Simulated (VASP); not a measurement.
# TaRh3 (Pm-3m) in VASP: notebook

Runs on TaRh3. Level: r2SCAN. Tasks: single point, relaxation of cell and atoms.

Everything below comes from runs of VASP 6.6.1. Logs are shortened: lines on timing, memory, paths and dates and some standing lists are left out, and cuts for length are marked.

## (1) The cell of the first run

Symmetry: Pm-3m, No. 221, cubic system. Conventional cell: a = 3.864 Å, b = 3.864 Å, c = 3.864 Å, α = 90.00°, β = 90.00°, γ = 90.00°. Ta (site symmetry m-3m) has 12 Rh at 2.73 Å within 3.6 Å. Rh (site symmetry 4/mmm) has 4 Ta at 2.73 Å and 8 Rh at 2.73 Å within 3.6 Å.

## (2) Single point, r2SCAN

POSCAR reads:

```
TaRh3
1.0
    3.8638252284      0.0000000000      0.0000000000
    0.0000000000      3.8638252284      0.0000000000
    0.0000000000      0.0000000000      3.8638252284
Ta Rh
1 3
Direct
    0.0000000000      0.0000000000      0.0000000000
    0.0000000000      0.5000000000      0.5000000000
    0.5000000000      0.0000000000      0.5000000000
    0.5000000000      0.5000000000      0.0000000000
```

INCAR.step1 reads:

```
SYSTEM = TaRh3
  PREC = Accurate
  ENCUT = 520
  ISMEAR = 0
  SIGMA = 0.1
  LREAL = .FALSE.
  LASPH = .TRUE.
  NELM = 60
  NBANDS = 36
  GGA = PE
  ALGO = Normal
  EDIFF = 1E-4
  LWAVE = .TRUE.
  LCHARG = .FALSE.
```

INCAR.step2 reads:

```
SYSTEM = TaRh3
  PREC = Accurate
  ENCUT = 520
  EDIFF = 1E-7
  ISMEAR = 0
  SIGMA = 0.1
  LREAL = .FALSE.
  LASPH = .TRUE.
  NELM = 60
  ALGO = Normal
  ISIF = 2
  LWAVE = .FALSE.
  LCHARG = .TRUE.
  METAGGA = R2SCAN
  LMIXTAU = .TRUE.
  LELF = .TRUE.
  LVHAR = .TRUE.
  NBANDS = 36
  ISTART = 1
```

KPOINTS reads:

```
regular mesh
0
G
  12 12 12
  0 0 0
```

Potentials or basis: VASP PAW PBE potentials, release 64 (Ta_pv, Rh_pv).

Started as:

```bash
cat potpaw_PBE.64/Ta_pv/POTCAR potpaw_PBE.64/Rh_pv/POTCAR > POTCAR
cp INCAR.step1 INCAR
mpirun -np 1 vasp_std > vasp.out
cp INCAR.step2 INCAR
mpirun -np 1 vasp_std > vasp.out
```

OUTCAR:

```text
SYSTEM = TaRh3
   PREC = Accurate
   ENCUT = 520
   EDIFF = 1E-7
   ISMEAR = 0
   LREAL = .FALSE.
   LASPH = .TRUE.
   NELM = 60
   ISIF = 2
   METAGGA = R2SCAN
   ISTART = 1

 ion  position               nearest neighbor table
   1  0.000  0.000  0.000-   2 2.73   3 2.73   4 2.73   2 2.73   3 2.73   2 2.73   4 2.73   2 2.73
                             3 2.73   4 2.73   3 2.73   4 2.73
   2  0.000  0.500  0.500-   1 2.73   3 2.73   4 2.73   1 2.73   4 2.73   1 2.73   3 2.73   1 2.73
                             3 2.73   4 2.73   4 2.73   3 2.73
   3  0.500  0.000  0.500-   1 2.73   2 2.73   4 2.73   1 2.73   4 2.73   2 2.73   4 2.73   4 2.73
                             1 2.73   2 2.73   1 2.73   2 2.73
   4  0.500  0.500  0.000-   1 2.73   2 2.73   3 2.73   2 2.73   3 2.73   1 2.73   3 2.73   3 2.73
                             1 2.73   2 2.73   2 2.73   1 2.73

  LATTYP: Found a simple cubic cell.
 ALAT       =     3.8638252284

  Lattice vectors:

 A1 = (   3.8638252284,   0.0000000000,   0.0000000000)
 A2 = (   0.0000000000,   3.8638252284,   0.0000000000)
 A3 = (   0.0000000000,   0.0000000000,   3.8638252284)

Analysis of symmetry for initial positions (statically):
=====================================================================
 Subroutine PRICEL returns:
 Original cell was already a primitive cell.

 Routine SETGRP: Setting up the symmetry group for a
 simple cubic supercell.

 Subroutine GETGRP returns: Found 48 space group operations
 (whereof 48 operations were pure point group operations)
 out of a pool of 48 trial point group operations.

The static configuration has the point symmetry O_h .

Analysis of symmetry for dynamics (positions and initial velocities):
=====================================================================
 Subroutine PRICEL returns:
 Original cell was already a primitive cell.

 Routine SETGRP: Setting up the symmetry group for a
 simple cubic supercell.

 Subroutine GETGRP returns: Found 48 space group operations
 (whereof 48 operations were pure point group operations)
 out of a pool of 48 trial point group operations.

The dynamic configuration has the point symmetry O_h .

 Subroutine INISYM returns: Found 48 space group operations
 (whereof 48 operations are pure point group operations),
 and found     1 'primitive' translations

----------------------------------------------------------------------------------------

                                     Primitive cell

  volume of cell :      57.6836

[... 94 lines left out ...]
   EDIFFG = 0.1E-05   stopping-criterion for IOM
   NSW    =      0    number of steps for IOM
   IBRION =     -1    ionic relax: 0-MD 1-quasi-New 2-CG
   NFREE  =      0    steps in history (QN), initial steepest desc. (CG)
   ISIF   =      2    stress and relaxation
   ISYM   =      2    0-nonsym 1-usesym 2-fastsym
   POTIM  = 0.5000    time-step for ionic-motion
   TEBEG  =    0.0;   TEEND  =   0.0 temperature during run
   PSTRESS=    0.0 pullay stress
   NELECT =      56.0000    total number of electrons
   NUPDOWN=      -1.0000    fix difference up-down
   EMIN   =  10.00;   EMAX   =-10.00  energy-range for DOS
   EFERMI =   0.00;   METHOD = LEGACY
   ISMEAR =     0;   SIGMA  =   0.10  broadening in eV -4-tet -1-fermi 0-gaus
   EFERMI_NEDOS =   21; number of points for ismear=-14 and -15
   IALGO  =     38    algorithm
   IMIX   =      4    mixing-type and parameters
     AMIX     =   0.40;   BMIX     =  1.00
     AMIX_MAG =   1.60;   BMIX_MAG =  1.00
  volume/ion in A,a.u.               =      14.42        97.32
  Fermi-wavevector in a.u.,A,eV,Ry     =   1.621014  3.063272 35.751833  2.627686
  Thomas-Fermi vector in A             =   2.714859
   LORBIT       =      0    0 simple, 1 ext, 2 COOP (PROOUT), +10 PAW based schemes
   METAGGA = R2SCAN    functional components
   LHFCALC =     F    Hartree Fock is set to
   AEXX    =    0.0000 exact exchange contribution
   IVDW    =     0    specifies the selected vdW correction
   LEPSILON=     F    determine dielectric tensor
   LRPA    =     F    only Hartree local field effects (RPA)
 non-spin polarized calculation
 Gauss-broadening in eV      SIGMA  =   0.10
  energy-cutoff  :      520.00
  volume of cell :       57.68
 maximum number of plane-waves:      1596
 NGX is ok and might be reduce to    30
   NGX = 15   NGY = 15   NGZ = 15

 number of electron      56.0000043 magnetization

 Free energy of the ion-electron system (eV)
  ---------------------------------------------------
  ext. energy  EPLUGINS =         0.00000000
  ---------------------------------------------------
  free energy    TOTEN  =      -123.56779897 eV

  energy without entropy =     -123.55776262  energy(sigma->0) =     -123.56278079

 E-fermi :  10.3298     XC(G=0): -14.9942

 val. band max:       10.3109310397   @ k =   0.1667   0.0000   0.0000
 cond. band min:      10.3405194354   @ k =   0.4167   0.2500   0.0833
 fundamental gap:      0.0295883957
 Fermi energy:        10.3297772114

 k-point     1 :       0.0000    0.0000    0.0000
  band No.  band energies     occupation
      1     -37.8485      2.00000
      2     -37.8485      2.00000
      3     -37.8485      2.00000
      4     -37.6007      2.00000
      5     -37.6007      2.00000
      6     -37.6007      2.00000
[... 925 lines left out ...]
     35      16.2257      0.00000
     36      17.6247      0.00000

 [... further k-points ...]

------------------------ aborting loop because EDIFF is reached ----------------------------------------

  FORCE on cell =-STRESS in cart. coord.  units (eV):
  Direction    XX          YY          ZZ          XY          YZ          ZX
  --------------------------------------------------------------------------------------
  -------------------------------------------------------------------------------------
  Total        0.4555120      0.4555120      0.4555120     -0.0000000      0.0000000     -0.0000000
  in kB       12.6519644     12.6519644     12.6519644     -0.0000000      0.0000000     -0.0000000
  external PRESSURE =      12.6519644 kB  Pullay stress =       0.0000000 kB

 VOLUME and BASIS-vectors are now :
 -----------------------------------------------------------------------------
  energy-cutoff  :      520.00
  volume of cell :       57.68
      direct lattice vectors                 reciprocal lattice vectors
     3.863825228  0.000000000  0.000000000     0.258810878  0.000000000  0.000000000
     0.000000000  3.863825228  0.000000000     0.000000000  0.258810878  0.000000000
     0.000000000  0.000000000  3.863825228     0.000000000  0.000000000  0.258810878

 POSITION                                       TOTAL-FORCE (eV/Angst)
 -----------------------------------------------------------------------------------
      0.00000      0.00000      0.00000         0.000000      0.000000      0.000000
      0.00000      1.93191      1.93191         0.000000      0.000000      0.000000
      1.93191      0.00000      1.93191         0.000000      0.000000      0.000000
      1.93191      1.93191      0.00000         0.000000      0.000000      0.000000
 -----------------------------------------------------------------------------------
    total drift:                                0.000000      0.000000     -0.000000

  FREE ENERGIE OF THE ION-ELECTRON SYSTEM (eV)
  ---------------------------------------------------
  free  energy   TOTEN  =      -123.5677989666 eV

  energy  without entropy=     -123.5577626162  energy(sigma->0) =     -123.56278079
```

It took 6.1 min on 1 thread of AMD EPYC 9R45 (Zen 5), shared host; peak memory 0.24 GiB.

Results:

```yaml
Free_energy: -123.5678 eV
Pressure: 1.3 GPa
Band_gap_on_the_k_mesh: zero (bands 28 and 29 overlap by 2.03 eV)
```

Levels at points of the mesh, in eV from the Fermi level:
| k point | band 25 | band 26 | band 27 | band 28 | band 29 | band 30 | band 31 | band 32 |
| --- | --- | --- | --- | --- | --- | --- | --- | --- |
| (0.00, 0.00, 0.00) | 0.44 | 1.03 | 1.03 | 1.03 | 3.28 | 3.28 | 3.43 | 3.43 |
| (0.50, 0.00, 0.00) | -1.50 | -1.50 | -1.38 | -0.32 | 0.78 | 0.78 | 1.03 | 1.82 |
| (0.50, 0.50, 0.00) | -2.01 | -1.90 | -1.90 | -1.33 | -1.00 | 1.45 | 1.45 | 1.88 |
| (0.50, 0.50, 0.50) | 0.56 | 0.56 | 0.56 | 0.79 | 0.79 | 0.79 | 0.87 | 2.87 |

Caveat: the PAW data sets were made with another functional, which shifts forces and pressure a little; spin-orbit coupling is left out, which moves the levels of the heavy elements.

## (3) Single point, r2SCAN

This run uses another cell than the first one, of 14.47 Å³/atom.

POSCAR reads:

```
TaRh3
1.0
    3.8684978565      0.0000000000      0.0000000000
    0.0000000000      3.8684978565      0.0000000000
    0.0000000000      0.0000000000      3.8684978565
Ta Rh
1 3
Direct
    0.0000000000      0.0000000000      0.0000000000
    0.0000000000      0.5000000000      0.5000000000
    0.5000000000      0.0000000000      0.5000000000
    0.5000000000      0.5000000000      0.0000000000
```

INCAR.step1 reads:

```
ALGO     = Normal         # electronic algorithm
EDIFF    = 1E-4           # SCF threshold, eV
ENCUT    = 520            # plane-wave cutoff, eV
GGA      = PE             # functional
ISMEAR   = 0              # smearing method
LASPH    = True           # aspherical terms in the spheres
LCHARG   = False          # write CHGCAR
LREAL    = False          # projectors in reciprocal space
LWAVE    = True           # write WAVECAR
NBANDS   = 36             # bands
NELM     = 100            # most SCF steps
PREC     = Accurate       # precision mode
SIGMA    = 0.1            # smearing width, eV
```

INCAR.step2 reads:

```
ALGO     = Normal         # electronic algorithm
EDIFF    = 1E-6           # SCF threshold, eV
ENCUT    = 520            # plane-wave cutoff, eV
ISIF     = 2              # what is computed and relaxed
ISMEAR   = 0              # smearing method
ISTART   = 1            
LASPH    = True           # aspherical terms in the spheres
LCHARG   = True           # write CHGCAR
LELF     = True           # ELF
LMIXTAU  = True         
LREAL    = False          # projectors in reciprocal space
LVHAR    = True         
LWAVE    = False          # write WAVECAR
METAGGA  = R2SCAN         # meta-GGA
NBANDS   = 36             # bands
NELM     = 100            # most SCF steps
PREC     = Accurate       # precision mode
SIGMA    = 0.1            # smearing width, eV
```

KPOINTS reads:

```
k-points
0
Gamma
  12 12 12
```

Potentials or basis: VASP PAW PBE potentials, release 64 (Ta_pv, Rh_pv).

Started as:

```bash
cat potpaw_PBE.64/Ta_pv/POTCAR potpaw_PBE.64/Rh_pv/POTCAR > POTCAR
cp INCAR.step1 INCAR
mpirun -np 1 vasp_std > vasp.out
cp INCAR.step2 INCAR
mpirun -np 1 vasp_std > vasp.out
```

It took 5.8 min on 1 thread of AMD EPYC 9R45 (Zen 5), shared host; peak memory 0.24 GiB.

Results (log left out):

```
Free energy            : -123.5689 eV
Pressure               : 0.2 GPa
Band gap on the k mesh : zero (bands 28 and 29 overlap by 2.02 eV)
```

Levels at points of the mesh, in eV from the Fermi level:
```csv
k point,band 26,band 27,band 28,band 29,band 30,band 31
"(0.00, 0.00, 0.00)",1.02,1.02,1.02,3.27,3.27,3.41
"(0.50, 0.00, 0.00)",-1.49,-1.37,-0.32,0.78,0.78,1.03
"(0.50, 0.50, 0.00)",-1.89,-1.89,-1.33,-0.99,1.44,1.44
"(0.50, 0.50, 0.50)",0.56,0.56,0.79,0.79,0.79,0.87
```

Caveat: the PAW data sets were made with another functional, which shifts forces and pressure a little; spin-orbit coupling is left out, which moves the levels of the heavy elements.

## (4) Relaxation of cell and atoms, r2SCAN, target pressure 1 GPa, at which the enthalpy is minimised

This run uses another cell than the first one, of 14.28 Å³/atom.

POSCAR reads:

```
TaRh3
1.0
    3.8511458436      0.0000000000      0.0000000000
    0.0000000000      3.8511458436      0.0000000000
    0.0000000000      0.0000000000      3.8511458436
Ta Rh
1 3
Direct
    0.0000000000      0.0000000000      0.0000000000
    0.0000000000      0.5000000000      0.5000000000
    0.5000000000      0.0000000000      0.5000000000
    0.5000000000      0.5000000000      0.0000000000
```

INCAR.step1 reads:

```
PREC     = Accurate       # precision mode
ENCUT    = 600            # plane-wave cutoff, eV
ISMEAR   = 0              # smearing method
SIGMA    = 0.1            # smearing width, eV
LREAL    = False          # projectors in reciprocal space
LASPH    = True           # aspherical terms in the spheres
NELM     = 80             # most SCF steps
GGA      = PE             # functional
ALGO     = Normal         # electronic algorithm
EDIFF    = 1E-4           # SCF threshold, eV
LWAVE    = True           # write WAVECAR
LCHARG   = False          # write CHGCAR
```

INCAR.step2 reads:

```
PREC     = Accurate       # precision mode
ENCUT    = 600            # plane-wave cutoff, eV
EDIFF    = 1E-7           # SCF threshold, eV
ISMEAR   = 0              # smearing method
SIGMA    = 0.1            # smearing width, eV
LREAL    = False          # projectors in reciprocal space
LASPH    = True           # aspherical terms in the spheres
NELM     = 80             # most SCF steps
ALGO     = Normal         # electronic algorithm
ISIF     = 3              # what is computed and relaxed
LWAVE    = False          # write WAVECAR
LCHARG   = False          # write CHGCAR
METAGGA  = R2SCAN         # meta-GGA
LMIXTAU  = True         
IBRION   = 2              # ionic algorithm
NSW      = 70             # ionic steps
EDIFFG   = -0.008         # ionic threshold
PSTRESS  = 10.0         
ISTART   = 1
```

KPOINTS reads:

```
regular mesh
0
Gamma
  12 12 12
```

Started as:

```bash
cat potpaw_PBE.64/Ta_pv/POTCAR potpaw_PBE.64/Rh_pv/POTCAR > POTCAR
cp INCAR.step1 INCAR
mpirun -np 1 vasp_std > vasp.out
cp INCAR.step2 INCAR
mpirun -np 1 vasp_std > vasp.out
```

It took 31 min on 1 thread of Oxide Virtual Turin-like, shared host; peak memory 0.29 GiB.

Results (log left out):

| Property | Result |
| --- | --- |
| Free energy | -123.5655 eV |
| Relaxed volume | 14.43 Å³/atom |
| Relaxed cell | a = 3.865 Å, b = 3.865 Å, c = 3.865 Å, α = 90.00°, β = 90.00°, γ = 90.00° |
| Space group after relaxing (to 0.1 Å) | Pm-3m (No. 221) |
| Energy change on relaxing (the run minimises the enthalpy) | -2.4 meV/atom |
| Ionic steps | 3 |
| Pressure after relaxing | 1.0 GPa |
| Band gap on the k mesh | zero (bands 28 and 29 overlap by 2.03 eV) |

The path:
```
step  energy change (eV)  largest force (eV/Å)  pressure (GPa)  volume (Å³)
   1              0.0000                0.0000            4.15        57.12
   2              0.0249                0.0000           -7.07        59.47
   3             -0.0096                0.0000            0.97        57.73
```

Final structure:
```yaml
crystal:
  lattice:
    - [3.86480, 0.00000, 0.00000]
    - [0.00000, 3.86480, 0.00000]
    - [0.00000, 0.00000, 3.86480]
  atoms:
    - { symbol: Ta, position: [0.00000, 0.00000, 0.00000] }
    - { symbol: Rh, position: [0.00000, 0.50000, 0.50000] }
    - { symbol: Rh, position: [0.50000, 0.00000, 0.50000] }
    - { symbol: Rh, position: [0.50000, 0.50000, 0.00000] }
```

Levels at points of the mesh, in eV from the Fermi level:
```csv
k point,band 26,band 27,band 28,band 29,band 30,band 31
"(0.00, 0.00, 0.00)",1.03,1.03,1.03,3.28,3.28,3.42
"(0.50, 0.00, 0.00)",-1.50,-1.38,-0.32,0.78,0.78,1.03
"(0.50, 0.50, 0.00)",-1.90,-1.90,-1.33,-1.00,1.45,1.45
"(0.50, 0.50, 0.50)",0.56,0.56,0.79,0.79,0.79,0.87
```

Caveat: the cell is relaxed towards a set pressure, so the run minimises the enthalpy, not the energy; the PAW data sets were made with another functional, which shifts forces and pressure a little; spin-orbit coupling is left out, which moves the levels of the heavy elements.

## (5) The runs side by side

| task | cell | cutoff (eV) | gap on the mesh (eV) | pressure (GPa) |
| --- | --- | --- | --- | --- |
| single point | a = 3.864 Å, 4 atoms | 520 | none | 1.3 |
| single point | a = 3.868 Å, 4 atoms | 520 | none | 0.2 |
| relaxation of cell and atoms | relaxed to 1 GPa from a = 3.851 Å, 4 atoms | 600 | none | 1.0 |

Alike in all rows: level r2SCAN; potentials or basis VASP PAW PBE potentials, release 64 (Ta_pv, Rh_pv); no spin polarisation; k mesh 12 × 12 × 12; smearing gaussian 0.1 eV.

Caveats: the PAW data sets were made with another functional, which shifts forces and pressure a little; spin-orbit coupling is left out, which moves the levels of the heavy elements; the cell is relaxed towards a set pressure, so the run minimises the enthalpy, not the energy (at least some runs).

Absolute energies hang on the potentials; compare differences alone.
